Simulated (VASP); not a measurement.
# YTlO2 (R-3m) in VASP: notebook, part 2 of 2

VASP 6.6.1. The steps go on from the part before.

## Step 5: Single point, PBEsol (strain -0.0375 x Voigt [0, 0, 1, 0, 0, 0])

The input, INCAR:

```
SYSTEM = YTlO2
PREC     = Accurate       ! precision mode
ENCUT    = 600            ! plane-wave cutoff, eV
EDIFF    = 1E-6           ! SCF threshold, eV
ISMEAR   = 0              ! smearing method
SIGMA    = 0.05           ! smearing width, eV
LREAL    = .False.        ! projectors in reciprocal space
LASPH    = .True.         ! aspherical terms in the spheres
NELM     = 120            ! most SCF steps
ALGO     = Normal         ! electronic algorithm
ISIF     = 2              ! what is computed and relaxed
LWAVE    = .False.        ! write WAVECAR
LCHARG   = .False.        ! write CHGCAR
GGA      = PS             ! functional
NBANDS   = 26             ! bands
GGA_COMPAT= .False.
```

The input, KPOINTS:

```
regular mesh
0
Gamma
  9 9 9
  0 0 0
```

The input, POSCAR:

```
YTlO2
1.0
    1.7562310296      1.0139604577      6.2567940886
   -1.7562310296      1.0139604577      6.2567940886
    0.0000000000     -2.0279209154      6.2567940886
Y Tl O
1 1 2
Direct
    0.5000000000      0.5000000000      0.5000000000
    0.0000000000      0.0000000000      0.0000000000
    0.7756830000      0.7756830000      0.7756830000
    0.2243170000      0.2243170000      0.2243170000
```

The run is started by

```bash
> cat potpaw_PBE.64/Y_sv/POTCAR potpaw_PBE.64/Tl_d/POTCAR potpaw_PBE.64/O/POTCAR > POTCAR
> mpirun -np 1 vasp_std > vasp.out
```

It took 11 min on 1 thread of Oxide Virtual Turin-like, shared host; peak memory 0.53 GiB.

The run converged. Its results:

| Quantity | Value |
| --- | --- |
| Free energy | -29.4868 eV |
| Pressure | -2.0 GPa |
| Largest force | 0.047 eV/Å |
| Band gap on the k mesh | 1.72 eV (least direct gap 2.01 eV) |

Forces in eV/Å, atoms in the order of the input:
```
Y    0.000  0.000  0.000
Tl   0.000  0.000  0.000
O    0.000  0.000  0.047
O    0.000  0.000 -0.047
```

Stress tensor (GPa, compression positive):
```
-3.38  0.00  0.00
 0.00 -3.38  0.00
 0.00  0.00  0.63
```

Levels at points of the mesh, in eV from the valence-band top:
```
           k point  band 15  band 16  band 17  band 18  band 19  band 20  band 21  band 22
(0.00, 0.00, 0.00)    -2.00    -1.86    -0.99    -0.99     4.16     5.37     5.37     5.81
```

Caveat: the cell differs from its parent crystal (strain -0.0375 x Voigt [0, 0, 1, 0, 0, 0]); the PAW data sets were made with another functional, which shifts forces and pressure a little; spin-orbit coupling is left out, which moves the levels of the heavy elements. A k mesh can miss the band edges.

## Step 6: Single point, PBEsol (strain +0.0375 x Voigt [0, 0, 1, 0, 0, 0])

The input, INCAR:

```
PREC = Accurate ; ENCUT = 600
EDIFF = 1E-6 ; ISMEAR = 0
SIGMA = 0.05 ; LREAL = F
LASPH = T ; NELM = 120
ALGO = Normal ; ISIF = 2
LWAVE = F ; LCHARG = F
GGA = PS ; NBANDS = 26
GGA_COMPAT = F
```

The input, KPOINTS:

```
Automatic mesh
0
Gamma
  9 9 9
```

The input, POSCAR:

```
YTlO2
1.0
    1.7562310296      1.0139604577      6.7443364852
   -1.7562310296      1.0139604577      6.7443364852
    0.0000000000     -2.0279209154      6.7443364852
Y Tl O
1 1 2
Direct
    0.5000000000      0.5000000000      0.5000000000
    0.0000000000      0.0000000000      0.0000000000
    0.7756830000      0.7756830000      0.7756830000
    0.2243170000      0.2243170000      0.2243170000
```

Potentials or basis: VASP PAW PBE potentials, release 64 (Y_sv, Tl_d, O).

The run is started by

```bash
> cat potpaw_PBE.64/Y_sv/POTCAR potpaw_PBE.64/Tl_d/POTCAR potpaw_PBE.64/O/POTCAR > POTCAR
> mpirun -np 1 vasp_std > vasp.out
```

It took 12 min on 1 thread of Oxide Virtual Turin-like, shared host; peak memory 0.56 GiB.

The run converged. Its results:

```
Free energy            : -29.3414 eV
Pressure               : -7.7 GPa
Largest force          : 0.496 eV/Å
Band gap on the k mesh : 1.51 eV (least direct gap 1.83 eV)
```

Forces in eV/Å, atoms in the order of the input:
```
Y    0.000  0.000  0.000
Tl   0.000  0.000  0.000
O    0.000  0.000  0.496
O    0.000  0.000 -0.496
```

Stress tensor (GPa, compression positive):
```
-6.77  0.00  0.00
 0.00 -6.77  0.00
 0.00  0.00 -9.60
```

Levels at points of the mesh, in eV from the valence-band top:
| k point | band 15 | band 16 | band 17 | band 18 | band 19 | band 20 | band 21 | band 22 |
| --- | --- | --- | --- | --- | --- | --- | --- | --- |
| (0.00, 0.00, 0.00) | -1.81 | -1.66 | -0.58 | -0.58 | 4.06 | 5.58 | 5.58 | 5.70 |

Caveat: the cell differs from its parent crystal (strain +0.0375 x Voigt [0, 0, 1, 0, 0, 0]); the cell stands under tension; the PAW data sets were made with another functional, which shifts forces and pressure a little; spin-orbit coupling is left out, which moves the levels of the heavy elements. A k mesh can miss the band edges.

## Step 7: Single point, PBEsol (strain +0.0750 x Voigt [0, 0, 1, 0, 0, 0])

The input, INCAR:

```
ALGO = Normal ; EDIFF = 1E-6
ENCUT = 600 ; GGA = PS
GGA_COMPAT = False ; ISIF = 2
ISMEAR = 0 ; LASPH = True
LCHARG = False ; LREAL = False
LWAVE = False ; NBANDS = 26
NELM = 120 ; PREC = Accurate
SIGMA = 0.05
```

The input, KPOINTS:

```
k-points
0
Gamma
  9 9 9
```

The input, POSCAR:

```
YTlO2
1.0
    1.7562310296      1.0139604577      6.9881076834
   -1.7562310296      1.0139604577      6.9881076834
    0.0000000000     -2.0279209154      6.9881076834
Y Tl O
1 1 2
Direct
    0.5000000000      0.5000000000      0.5000000000
    0.0000000000      0.0000000000      0.0000000000
    0.7756830000      0.7756830000      0.7756830000
    0.2243170000      0.2243170000      0.2243170000
```

The run is started by

```bash
> cat potpaw_PBE.64/Y_sv/POTCAR potpaw_PBE.64/Tl_d/POTCAR potpaw_PBE.64/O/POTCAR > POTCAR
> mpirun -np 1 vasp_std > vasp.out
```

Run time: 16 min. Hardware: 1 thread of Oxide Virtual Turin-like, shared host; peak memory 0.65 GiB.

The run converged. Its results:

- Free energy: -29.1523 eV
- Pressure: -9.8 GPa
- Largest force: 0.752 eV/Å
- Band gap on the k mesh: 1.38 eV (least direct gap 1.68 eV)

Forces in eV/Å, atoms in the order of the input:
```
Y    0.000  0.000  0.000
Tl   0.000  0.000  0.000
O    0.000  0.000  0.752
O    0.000  0.000 -0.752
```

Stress tensor (GPa, compression positive):
```
 -7.67   0.00   0.00
  0.00  -7.67   0.00
  0.00   0.00 -13.93
```

Levels at points of the mesh, in eV from the valence-band top:
| k point | band 15 | band 16 | band 17 | band 18 | band 19 | band 20 | band 21 | band 22 |
| --- | --- | --- | --- | --- | --- | --- | --- | --- |
| (0.00, 0.00, 0.00) | -1.79 | -1.51 | -0.39 | -0.39 | 3.96 | 5.63 | 5.63 | 5.66 |

Caveat: the cell differs from its parent crystal (strain +0.0750 x Voigt [0, 0, 1, 0, 0, 0]); the stress differs along the axes, from -14 to -8 GPa; the PAW data sets were made with another functional, which shifts forces and pressure a little; spin-orbit coupling is left out, which moves the levels of the heavy elements.

## Step 8: Summary

```tsv
cell	gap on the mesh (eV)	pressure (GPa)	largest force (eV/Å)
a = 5.886 Å, angles 34.7°, 4 atoms	1.83	12.1	0.41
a = 6.115 Å, angles 33.4°, 4 atoms	1.85	6.5	0.29
a = 6.346 Å, angles 32.1°, 4 atoms	1.80	1.8	0.14
a = 6.577 Å, angles 31.0°, 4 atoms	1.72	-2.0	0.05
a = 7.043 Å, angles 28.9°, 4 atoms	1.51	-7.7	0.50
a = 7.276 Å, angles 27.9°, 4 atoms	1.38	-9.8	0.75
```

Alike in all rows: task single point; level PBEsol; potentials or basis VASP PAW PBE potentials, release 64 (Y_sv, Tl_d, O); no spin polarisation; k mesh 9 × 9 × 9; cutoff (eV) 600; smearing gaussian 0.05 eV.

Caveats: the PAW data sets were made with another functional, which shifts forces and pressure a little; spin-orbit coupling is left out, which moves the levels of the heavy elements; the stress differs along the axes, from 8 to 20 GPa (at least some runs); the stress differs along the axes, from 3 to 13 GPa (at least some runs); the stress differs along the axes, from -1 to 7 GPa (at least some runs); the cell stands under tension (at least some runs); the stress differs along the axes, from -14 to -8 GPa (at least some runs).

Total energies depend on the potentials used, so only differences within one code and one set of settings carry meaning.
